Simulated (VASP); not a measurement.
# Na2Sc with vdW-DF-cx: from relaxation to properties

Aim: relax Na2Sc, then compute properties on the relaxed cell. The steps: first try, rough relaxation of the start cell, full relaxation (vdW-DF-cx), single point with fields (vdW-DF-cx), band structure (vdW-DF-cx), total and projected DOS (vdW-DF-cx), core levels (vdW-DF-cx), electric field gradients (vdW-DF-cx) and zone-centre phonons (vdW-DF-cx). The cell is invented: other elements were put on sites of a known structure type. It may not be a known or stable phase.

Method: vdW-DF-cx; plane waves and PAW (Na_pv, Sc_sv); invented cell, in VASP 6.6.1.

Report form: the programs' logs are mostly left out.

## (1) Starting point

Before any relaxation, the start is as follows. The structure is trigonal, space group P-3m1 (No. 164). The conventional cell has a = 4.595 Å, b = 4.595 Å, c = 3.191 Å, α = 90.00°, β = 90.00°, γ = 120.00°. Nearest to Na lie 5 Na at 2.69 to 3.19 Å and 6 Sc at 2.99 to 3.22 Å. Sc has 12 Na at 2.99 to 3.22 Å and 2 Sc at 3.19 Å nearest. Farther neighbours are not listed.

Structure file:

```xyz
3
Lattice="4.5948 0.0000 0.0000 -2.2974 3.9792 0.0000 0.0000 0.0000 3.1912" Properties=species:S:1:pos:R:3 pbc="T T T"
Na    0.0000    2.6528    1.3722
Na    2.2974    1.3264    1.8190
Sc    0.0000    0.0000    0.0000
```

## (2) First try

This run is made with a changed input; what comes of it follows.

Contents of INCAR:

```
SYSTEM = Na2Sc
PREC = Accurate
ENCUT = 400
EDIFF = 1E-06
NELM = 52
ISMEAR = -1
SIGMA = 0.05
LREAL = .FALSE.
ALGO = Normal
GGA = CX
AGGAC = 0
LUSE_VDW = .TRUE.
LASPH = .TRUE.
NBANDS = 18
LORBIT = 11
LWAVE = .FALSE.
LCHARG = .FALSE.
IBRION = 2
NSW = 30
ISIF = 3
EDIFFG = -0.01
IVDW = 99
```

Contents of POSCAR:

```
Na2Sc
1.0
    4.5948014500      0.0000000000      0.0000000000
   -2.2974007200      3.9792147800      0.0000000000
    0.0000000000      0.0000000000      3.1911677700
Na Sc
2 1
Direct
    0.3333333300      0.6666666700      0.4300000100
    0.6666666700      0.3333333300      0.5699999900
    0.0000000000      0.0000000000      0.0000000000
```

Contents of KPOINTS:

```
Automatic mesh
0
Gamma
5 5 6
0 0 0
```

PAW data sets: Na_pv and Sc_sv (PBE family, release 64).

Launch:

```bash
mpirun -np 1 vasp_std
```

Elapsed: 4.2 min, on 1 MPI rank of AMD EPYC 7R43, shared host; peak memory 0.3 GiB.

The run was stopped at its time limit, by a STOPCAR file.

By then 5 ionic steps had been finished.

## (3) Rough relaxation of the start cell

The start is only an estimate, so a cheap relaxation brings it near a minimum before any careful run.

Contents of INCAR:

```
SYSTEM = Na2Sc
PREC = Normal
ENCUT = 400
EDIFF = 1E-05
NELM = 60
ISMEAR = -1
SIGMA = 0.05
LREAL = .FALSE.
ALGO = Fast
GGA = CX
AGGAC = 0
LUSE_VDW = .TRUE.
LASPH = .TRUE.
NBANDS = 18
LORBIT = 11
LWAVE = .FALSE.
LCHARG = .FALSE.
IBRION = 2
NSW = 40
ISIF = 3
EDIFFG = -0.04
```

POSCAR is that of step 2.

Contents of KPOINTS:

```
Automatic mesh
0
Gamma
4 4 5
0 0 0
```

Launch:

```bash
mpirun -np 1 vasp_std
```

Wall time 3.9 min (1 MPI rank); peak memory 0.2 GiB.

This run has no spin polarisation. Its electron count is odd, so without a moment it is a metal by construction. The k-mesh is coarse for a metal. This relaxation is a rough one on cheap settings, only to bring the start near its minimum. The PAW data sets were made with PBE, which is usual practice but a small mismatch for other functionals. After so large a change of volume the plane waves of the start cell no longer fit, so the final stress carries a basis-set error. The run keeps the 12 symmetry operations of its start, so it cannot find a distortion of lower symmetry.

Step by step:

| step | energy less that of the first step (eV) | largest force (eV/Å) | pressure (GPa) | volume (Å³) |
| --- | --- | --- | --- | --- |
| 1 | 0.0000 | 0.0458 | 16.64 | 58.35 |
| 2 | -1.0957 | 0.0472 | 3.65 | 77.09 |
| 3 | -1.2400 | 0.0287 | 0.77 | 86.74 |
| 4 | -1.2557 | 0.0328 | -0.27 | 91.34 |
| 5 | -1.3100 | 0.0267 | -0.25 | 91.23 |
| 6 | -1.3827 | 0.0200 | -0.25 | 90.26 |
| 7 | -1.3858 | 0.0314 | -0.24 | 90.57 |
| 8 | -1.3865 | 0.0238 | -0.25 | 90.49 |
| 9 | -1.3874 | 0.0168 | -0.01 | 89.47 |

```csv
cell as run,before,after,change
a (Å),4.595,5.658,+23.1 %
b (Å),4.595,5.658,+23.1 %
c (Å),3.191,3.227,+1.1 %
volume (Å³/atom),19.45,29.82,+53.3 %
```

The atoms that moved most (Å, as changes of fractional coordinates times the final cell):

```csv
atom,dx,dy,dz,length
Na1,0.000,0.000,0.011,0.011
Na2,0.000,0.000,-0.011,0.011
```

The relaxed structure:

```xyz
3
Lattice="5.6581 0.0000 0.0000 -2.8290 4.9000 0.0000 0.0000 0.0000 3.2271" Properties=species:S:1:pos:R:3 pbc="T T T"
Na    0.0000    3.2667    1.3990
Na    2.8290    1.6333    1.8281
Sc    0.0000    0.0000    0.0000
```

This step gave:

* electrons: 25
* bands: 18
* irreducible k-points: 14
* symmetry operations: 12
* free energy (TOTEN): -0.5468 eV
* energy at zero smearing: -0.5255 eV
* Fermi energy: 1.478 eV
* pressure: -0.01125 GPa
* metallic: yes
* SCF cycles over all ionic steps: 97

It ends with a largest force of 0.017 eV/Å and a pressure of -0.01 GPa.

## (4) Full relaxation (vdW-DF-cx)

Properties are meant for the cell that this level of theory prefers, so cell and atoms are relaxed first (ISIF = 3) until forces and stress are small; EDIFFG sets the threshold.

Contents of INCAR:

```
SYSTEM = Na2Sc
PREC = Accurate
ENCUT = 400
EDIFF = 1E-06
NELM = 100
ISMEAR = -1
SIGMA = 0.05
LREAL = .FALSE.
ALGO = Normal
GGA = CX
AGGAC = 0
LUSE_VDW = .TRUE.
LASPH = .TRUE.
NBANDS = 18
LORBIT = 11
LWAVE = .FALSE.
LCHARG = .FALSE.
IBRION = 2
NSW = 60
ISIF = 3
EDIFFG = -0.01
```

Contents of POSCAR:

```
Na2Sc
1.0
    5.6580875231      0.0000000014      0.0000000000
   -2.8290437541      4.9000475293      0.0000000000
    0.0000000000      0.0000000000      3.2270827239
Na Sc
2 1
Direct
    0.3333333300      0.6666666700      0.4335240098
    0.6666666700      0.3333333300      0.5664759902
    0.0000000000      0.0000000000      0.0000000000
```

Contents of KPOINTS:

```
Automatic mesh
0
Gamma
4 4 6
0 0 0
```

Launch:

```bash
mpirun -np 1 vasp_std
```

Run time: 26 min. Hardware: 1 MPI rank; peak memory 0.38 GiB.

Relaxation path:

| step | energy less that of the first step (eV) | largest force (eV/Å) | pressure (GPa) | volume (Å³) |
| --- | --- | --- | --- | --- |
| 1 | 0.0000 | 0.0281 | 0.09 | 89.47 |
| 2 | -0.0012 | 0.0274 | 0.03 | 89.68 |
| 3 | -0.0020 | 0.0264 | -0.02 | 90.04 |
| 4 | -0.0020 | 0.0263 | -0.03 | 90.06 |
| 5 | -0.0021 | 0.0252 | -0.01 | 89.99 |
| 6 | -0.0024 | 0.0248 | 0.02 | 89.76 |
| 7 | -0.0027 | 0.0242 | 0.13 | 89.31 |
| 8 | -0.0027 | 0.0234 | 0.16 | 89.32 |
| 9 | -0.0029 | 0.0232 | 0.12 | 89.34 |
| 10 | -0.0033 | 0.0217 | 0.10 | 89.39 |
| 11 | -0.0039 | 0.0190 | 0.06 | 89.49 |
| 12 | -0.0049 | 0.0153 | 0.05 | 89.68 |
| 13 | -0.0061 | 0.0097 | -0.04 | 90.07 |
| 14 | -0.0056 | 0.0005 | -0.21 | 90.84 |
| 15 | -0.0063 | 0.0082 | -0.11 | 90.33 |
| 16 | -0.0067 | 0.0048 | -0.08 | 90.20 |
| 17 | -0.0070 | 0.0021 | -0.05 | 90.05 |
| 18 | -0.0072 | 0.0013 | 0.01 | 89.75 |

| conventional cell, symmetrised | before | after | change |
| --- | --- | --- | --- |
| a (Å) | 5.658 | 5.689 | +0.6 % |
| b (Å) | 5.658 | 5.689 | +0.6 % |
| c (Å) | 3.227 | 3.202 | -0.8 % |
| volume (Å³/atom) | 29.82 | 29.92 | +0.3 % |

The atoms that moved most (Å, as changes of fractional coordinates times the final cell):

```
atom     dx     dy      dz  length
 Na1  0.000  0.000   0.208   0.208
 Na2  0.000  0.000  -0.208   0.208
```

Final coordinates:

```xyz
3
Lattice="5.6895 0.0000 0.0000 -2.8447 4.9272 0.0000 0.0000 0.0000 3.2016" Properties=species:S:1:pos:R:3 pbc="T T T"
Na    0.0000    3.2848    1.5959
Na    2.8447    1.6424    1.6057
Sc    0.0000    0.0000    0.0000
```

Numbers from this step:

```
irreducible k-points            : 18
free energy (TOTEN)             : -0.6110 eV
energy at zero smearing         : -0.5942 eV
Fermi energy                    : 1.483 eV
pressure                        : 0.01220 GPa
SCF cycles over all ionic steps : 109
```

It ends with a largest force of 0.001 eV/Å and a pressure of 0.01 GPa.

## (5) Single point with fields (vdW-DF-cx)

The relaxed cell gets a fresh self-consistent run, on a basis set for its own volume, to fix the density and to check the remaining stress.

INCAR: that of step 4 with these lines changed.

```diff
@@ -16,6 +16,5 @@
 LWAVE = .FALSE.
-LCHARG = .FALSE.
-IBRION = 2
-NSW = 60
-ISIF = 3
-EDIFFG = -0.01
+LCHARG = .TRUE.
+ISIF = 2
+LELF = .TRUE.
+LVHAR = .TRUE.
```

Contents of POSCAR:

```
Na2Sc
1.0
    5.6894737600      0.0000000000      0.0000000000
   -2.8447368800      4.9272288100      0.0000000000
    0.0000000000      0.0000000000      3.2015676900
Na Sc
2 1
Direct
    0.3333333330      0.6666666670      0.5000000000
    0.6666666670      0.3333333330      0.5000000000
    0.0000000000      0.0000000000      0.0000000000
```

KPOINTS is that of step 4.

The cell reached was symmetrised within 0.01 Å before this step, which raises the operations from 12 to 24, which the run then keeps.

Launch:

```bash
mpirun -np 1 vasp_std
```

The job ended after 2 min (1 MPI rank; peak memory 0.37 GiB).

Numbers from this step:

```
SCF cycles              : 12
irreducible k-points    : 16
symmetry operations     : 24
free energy (TOTEN)     : -0.6115 eV
energy at zero smearing : -0.5946 eV
pressure                : 0.05243 GPa
```

Valence electrons inside each PAW sphere by angular momentum. Sphere charges, by row:

```
atom  s (e)  p (e)  d (e)  tot (e)
 Na1  0.112   5.98      0    6.092
 Na2  0.112   5.98      0    6.092
 Sc3  2.273  6.032  0.956    9.261
```

Electrostatic potential energy in the ab plane at fractional z = 0.500, with atoms of Na within 0.2 Å of it. With pseudopotentials it is smooth inside the atoms' cores, unlike the true potential.

Ten even steps from '_' (-23 eV) to '@' (3 eV), each cell a mean:
```
%%@@@@@@@@@@@@@@@@@@@@@@@@@@@@%%
@@@@@@@@@@@@%%%%%%@@@@@@@@@@@@@@
@@@@@@@@%%**====##%%@@@@@@@@@@@@
@@@@@@%%==..__::**@@@@@@@@@@@@@@
@@@@%%++______::##@@@@@@@@@@@@@@
@@@@##--____..++%%@@@@@@@@@@@@@@
@@%%##--::--**%%@@@@@@%%%%%%@@@@
@@@@%%##**##%%@@@@%%**====**%%@@
@@@@@@@@@@@@@@@@%%++::__..++%%@@
@@@@@@@@@@@@@@@@**::____..**%%@@
@@@@@@@@@@@@@@%%==______==%%@@@@
@@@@@@@@@@@@@@%%++::::==%%@@@@@@
@@@@@@@@@@@@@@%%##**##%%@@@@@@@@
%%%%@@@@@@@@@@@@%%%%@@@@@@@@@@@@
%%%%@@@@@@@@@@@@@@@@@@@@@@@@@@%%
```
Columns run along a (5.7 Å; values clipped at the 3rd and 97th percentile), rows up along b (5.7 Å). Atoms in or near the plane, at fractional coordinates: Na at (0.33, 0.67), Na at (0.67, 0.33).

ELF in the ab plane at fractional z = 0.500, with atoms of Na within 0.2 Å of it. It is the smooth field of the valence electrons, not physical close to the nuclei.

Ten even steps from '0' (0.02) to '9' (0.65), each cell a mean:
```
4689963113799854
7898410001599866
9973023310599988
9830332410599999
8402301411798889
5114103203643345
3004442023100002
3101100220133101
5311124202324302
8766675114003204
9999983033023038
9999982034430279
7789982001103799
5569984100158986
3479986334699964
```
Columns run along a (5.7 Å), rows up along b (5.7 Å). Atoms in or near the plane, at fractional coordinates: Na at (0.33, 0.67), Na at (0.67, 0.33).

Valence density in the ab plane at fractional z = 0.500, with atoms of Na within 0.2 Å of it. It is the smooth field of the valence electrons, not physical close to the nuclei.

Ten steps, logarithmic in the rise over the least value, from '_' (0.04 × 1e0 e/Å³) to '@' (9.83 × 1e0 e/Å³), each cell a mean:
```
....________________________....
..________________________......
__________::==--..______________
______..==%%%%**::______________
______==%%@@@@**..______________
____..++%%@@##--________________
____..==****--__________________
______..::..________::====::____
__________________--##%%##--____
________________::##@@@@##--____
________________==%%@@%%++..____
________________--****==..______
......__________......__________
......________________________..
......______________________....
```
Columns run along a (5.7 Å), rows up along b (5.7 Å). Atoms in or near the plane, at fractional coordinates: Na at (0.33, 0.67), Na at (0.67, 0.33).

In this run the pressure is 0.05 GPa, small enough to go on.

## (6) Band structure (vdW-DF-cx)

Levels along the symmetry lines show where the bands peak and cross; KPOINTS_OPT computes them in the converged potential.

INCAR: that of step 5 with these lines changed.

```diff
@@ -13,8 +13,5 @@
 LASPH = .TRUE.
-NBANDS = 18
+NBANDS = 25
 LORBIT = 11
 LWAVE = .FALSE.
-LCHARG = .TRUE.
-ISIF = 2
-LELF = .TRUE.
-LVHAR = .TRUE.
+LCHARG = .FALSE.
```

POSCAR is that of step 5.

KPOINTS is that of step 5.

Contents of KPOINTS_OPT:

```
Line mode
16
Line-mode
Reciprocal
  0.00000000   0.00000000   0.00000000 GAMMA
  0.50000000   0.00000000   0.00000000 M

  0.50000000   0.00000000   0.00000000 M
  0.33333333   0.33333333   0.00000000 K

  0.33333333   0.33333333   0.00000000 K
  0.00000000   0.00000000   0.00000000 GAMMA

  0.00000000   0.00000000   0.00000000 GAMMA
  0.00000000   0.00000000   0.50000000 A

  0.00000000   0.00000000   0.50000000 A
  0.50000000   0.00000000   0.50000000 L

  0.50000000   0.00000000   0.50000000 L
  0.33333333   0.33333333   0.50000000 H

  0.33333333   0.33333333   0.50000000 H
  0.00000000   0.00000000   0.50000000 A

  0.50000000   0.00000000   0.50000000 L
  0.50000000   0.00000000   0.00000000 M

  0.33333333   0.33333333   0.00000000 K
  0.33333333   0.33333333   0.50000000 H
```

Launch:

```bash
mpirun -np 1 vasp_std
```

It took 5.7 min on 1 MPI rank; peak memory 0.37 GiB.

This step gave:

```
bands    : 25
pressure : 0.05812 GPa
```

Electronic bands along the path, in eV, zero at the Fermi level; # counts the bands kept:

```csv
point,#1,#2,#3,#4,#5,#6,#7
Γ,-4.08,-0.30,0.03,0.03,1.57,1.57,2.16
0.47 of the way,-3.74,-0.77,-0.30,0.14,0.87,1.24,2.15
M,-2.84,-2.12,-0.49,0.39,0.59,0.78,2.14
0.53 of the way,-2.71,-2.00,-1.05,0.31,0.80,0.82,2.14
K,-2.53,-1.71,-1.71,0.30,0.85,0.85,2.14
0.53 of the way,-3.63,-0.79,-0.60,0.19,0.78,1.19,2.15
Γ,-4.08,-0.30,0.03,0.03,1.57,1.57,2.16
0.53 of the way,-2.96,0.49,0.49,0.52,0.52,0.64,3.72
A,-0.79,-0.19,0.02,0.02,0.99,0.99,3.58
0.53 of the way,-0.43,-0.37,-0.03,0.52,0.91,1.14,2.63
L,-0.50,-0.07,0.25,0.85,1.10,1.23,1.30
0.53 of the way,-0.44,-0.18,0.42,0.94,0.96,1.12,1.60
H,-0.33,-0.33,0.78,0.85,0.85,1.06,2.07
0.47 of the way,-0.43,-0.23,-0.08,0.64,0.88,1.20,2.47
A,-0.79,-0.19,0.02,0.02,0.99,0.99,3.58
jump to L,-0.50,-0.07,0.25,0.85,1.10,1.23,1.30
0.53 of the way,-1.93,-1.52,0.19,0.25,0.99,1.00,1.51
M,-2.84,-2.12,-0.49,0.39,0.59,0.78,2.14
jump to K,-2.53,-1.71,-1.71,0.30,0.85,0.85,2.14
0.53 of the way,-1.29,-0.99,-0.99,0.84,0.84,1.00,1.78
H,-0.33,-0.33,0.78,0.85,0.85,1.06,2.07
```

Of the projections kept (Na, Sc), the largest for each band there; the rest of the weight can lie on other orbitals:

```csv
point,#1,#2,#3,#4,#5,#6,#7
Γ,Sc 0.61,Sc 0.98,Sc 0.94,Sc 0.94,Sc 0.82,Sc 0.82,Sc 1.00
M,Sc 0.83,Na 0.74,Sc 0.91,Sc 0.57,Sc 0.99,Sc 0.99,Sc 1.00
K,Sc 0.92,Na 0.61,Na 0.61,Sc 0.98,Sc 0.98,Sc 0.98,Sc 1.00
Γ,Sc 0.61,Sc 0.98,Sc 0.94,Sc 0.94,Sc 0.82,Sc 0.82,Sc 1.00
A,Sc 0.82,Sc 0.51,Sc 0.99,Sc 0.99,Sc 1.00,Sc 1.00,Sc 0.98
L,Sc 0.92,Sc 0.98,Sc 0.95,Sc 0.76,Na 0.59,Sc 1.00,Sc 1.00
```

There is no gap at this level.

Of the bands kept, 2 cross the Fermi level on this path.

## (7) Total and projected DOS (vdW-DF-cx)

Here the states are counted by energy and projected on the atoms. The mesh is finer than in the run before.

INCAR: that of step 6 with these lines changed.

```diff
@@ -5,3 +5,3 @@
 NELM = 100
-ISMEAR = -1
+ISMEAR = -5
 SIGMA = 0.05
@@ -17 +17,2 @@
 LCHARG = .FALSE.
+NEDOS = 2001
```

POSCAR is that of step 6.

Contents of KPOINTS:

```
Automatic mesh
0
Gamma
6 6 9
0 0 0
```

Launch:

```bash
mpirun -np 1 vasp_std
```

The job ended after 3.6 min (1 MPI rank; peak memory 0.39 GiB).

The DOS at the Fermi level is high for the number of transition-metal atoms. It is one value on this mesh and may be a narrow spike; if it stands, a magnetic instability is possible, which a run without spin can't show. With tetrahedra the forces and stress of a metal are not exact derivatives of the energy.

Numbers from this step:

- SCF cycles: 15
- irreducible k-points: 35
- free energy (TOTEN): -0.5903 eV
- Fermi energy: 1.441 eV
- pressure: -0.001150 GPa
- DOS at the Fermi level: 6.214 states/eV/cell

The density of states has structure finer than the step of the table below, so its rows give means over 0.5 eV, whole bins alone (the curve runs from -12.0 to 4.16 eV). Peaks (eV: height): total 0.01: 6.76, 0.36: 4.86, 0.92: 17.4, 2.17: 8.24; Sc d 0.01: 3.14, 0.92: 10.4, 2.17: 6.45.

States under -12.0 eV and over 4.2 eV are left out. Density of states against energy, zero at the Fermi level; means over each step; values in states/eV/cell:

| energy (eV) | total | Sc d |
| --- | --- | --- |
| -4.5 | 0 | 0 |
| -4.0 | 0.0797 | 1.8e-4 |
| -3.5 | 0.401 | 0.00186 |
| -3.0 | 0.725 | 0.00856 |
| -2.5 | 0.731 | 0.0116 |
| -2.0 | 0.605 | 0.0161 |
| -1.5 | 1.23 | 0.0787 |
| -1.0 | 1.70 | 0.251 |
| -0.5 | 2.58 | 0.771 |
| 0.0 | 4.02 | 1.75 |
| 0.5 | 3.63 | 1.81 |
| 1.0 | 8.01 | 4.68 |
| 1.5 | 1.39 | 0.792 |
| 2.0 | 3.51 | 2.50 |
| 2.5 | 1.78 | 0.919 |
| 3.0 | 0.986 | 0.332 |
| 3.5 | 0.987 | 0.299 |

The finer mesh and the other smearing move the Fermi level by -0.04 eV from the 4×4×6 run, a small shift, which tests the Fermi level alone.

## (8) Core levels (vdW-DF-cx)

Core levels shift with the potential at each site, so they tell like atoms on unlike sites apart.

Contents of INCAR:

```
SYSTEM = Na2Sc
PREC = Accurate
ENCUT = 400
EDIFF = 1E-06
NELM = 100
ISMEAR = -1
SIGMA = 0.05
LREAL = .FALSE.
ALGO = Normal
GGA = CX
AGGAC = 0
LUSE_VDW = .TRUE.
LASPH = .TRUE.
NBANDS = 18
LORBIT = 11
LWAVE = .FALSE.
LCHARG = .FALSE.
ICORELEVEL = 1
```

POSCAR is that of step 7.

Contents of KPOINTS:

```
Automatic mesh
0
Gamma
4 4 6
0 0 0
```

Launch:

```bash
mpirun -np 1 vasp_std
```

Wall time 1.7 min (1 MPI rank); peak memory 0.38 GiB.

These are scalar-relativistic Kohn-Sham levels of the ground state, with no core hole, so they are not binding energies.

Numbers from this step:

```yaml
scf_cycles: 12
bands: 18
irreducible_k_points: 16
free_energy_toten: -0.6115 eV
fermi_energy: 1.483 eV
pressure: 0.05243 GPa
```

Kohn-Sham core levels. Core levels, by row:

```
atom  shell  level below the Fermi level (eV)
 Na1     1s                              1029
 Na1     2s                             52.07
 Na2     1s                              1029
 Na2     2s                             52.07
 Sc3     1s                              4392
 Sc3     2s                             469.5
 Sc3     2p                             383.4
```

Atoms of one element give levels within 0.1 eV of each other.

## (9) Electric field gradients (vdW-DF-cx)

Field gradients probe how far the charge around each nucleus departs from cubic symmetry; LASPH keeps the non-spherical terms inside the spheres.

INCAR: that of step 8 with these lines changed.

```diff
@@ -3,3 +3,3 @@
 ENCUT = 400
-EDIFF = 1E-06
+EDIFF = 1E-07
 NELM = 100
@@ -17,2 +17,2 @@
 LCHARG = .FALSE.
-ICORELEVEL = 1
+LEFG = .TRUE.
```

POSCAR is that of step 8.

KPOINTS is that of step 8.

Launch:

```bash
mpirun -np 1 vasp_std
```

Wall time 2.1 min (1 MPI rank); peak memory 0.38 GiB.

This step gave:

- SCF cycles: 13
- pressure: 0.02702 GPa

Electric field gradients, by row:

```
atom  Vxx (V/Å²)  Vyy (V/Å²)  Vzz (V/Å²)  asymmetry
 Na1      -2.499      -2.492       4.991      0.001
 Na2      -2.499      -2.492       4.991      0.001
 Sc3        11.2        11.2       -22.4          0
```

The largest gradient, -22.40 V/Å², sits on Sc3; times the quadrupole moment of a nucleus that has one, it gives the coupling that NMR and NQR see.

## (10) Zone-centre phonons (vdW-DF-cx)

Zone-centre modes test whether the atoms sit at a minimum within this cell. IBRION = 6 takes the force constants from differences of forces between displaced cells, so the forces must be tight.

Contents of INCAR:

```
SYSTEM = Na2Sc
PREC = Accurate
ENCUT = 400
EDIFF = 1E-08
NELM = 100
ISMEAR = 1
SIGMA = 0.2
LREAL = .FALSE.
ALGO = Normal
GGA = CX
AGGAC = 0
LUSE_VDW = .TRUE.
LASPH = .TRUE.
NBANDS = 18
LORBIT = 11
LWAVE = .FALSE.
LCHARG = .FALSE.
IBRION = 6
NFREE = 2
POTIM = 0.015
ISIF = 2
NSW = 1
```

POSCAR is that of step 9.

Contents of KPOINTS:

```
Automatic mesh
0
Gamma
8 8 12
0 0 0
```

Launch:

```bash
mpirun -np 1 vasp_std
```

It took 35 min on 1 MPI rank; peak memory 0.56 GiB.

The run was stopped at its time limit, by a STOPCAR file.

More ranks or a longer limit would be the way on.

## (11) Results

| Property | Result |
| --- | --- |
| relaxed volume | 29.92 Å³/atom |
| relaxed conventional cell a, b, c | 5.689, 5.689, 3.202 Å; angles 90.0, 90.0, 120.0° |
| space group after relaxing, within 0.02 Å (lengths above averaged to it) | P6/mmm (No. 191) |
| band gap | none, a metal |
| DOS at the Fermi level | 6.21 states/eV/cell |
| shallowest level of the frozen cores | Na1 2s, 52.1 eV deep |
| largest field gradient Vzz | -22.40 V/Å² on Sc3 |

With vdW-DF-cx, Na2Sc relaxes to 29.92 Å³/atom in space group P6/mmm and comes out as a metal. Not obtained: zone-centre phonons (vdW-DF-cx), because the run hit its time limit. Band structure (vdW-DF-cx): Of the bands kept, 2 cross the Fermi level on this path. The k-sampling is coarse for a metal, so the Fermi level, pressures and the shape of the cell carry errors. With an odd electron count and no spin the cell is a metal by construction. No search among competing phases was made. All values are for a static lattice at zero temperature.

[Lines on the potential files, build, host, timing and source positions are cut from VASP's logs without a mark.]

[Logs are printed without paths, hosts, clocks, repeated set-up lines and the standing remarks that a program may print on its own settings, such as how far it seeks lower states.]

[Hosts, paths, dates, database ids (printed as entryN), source tags and the programs' standing remarks are cut or masked in the printed files.]

[A measured line is paired with the nearest computed mode of its activity, which favours agreement.]

[In band tables of VASP the shares of atoms and orbitals are scaled to a sum of 1 inside the atoms' spheres.]
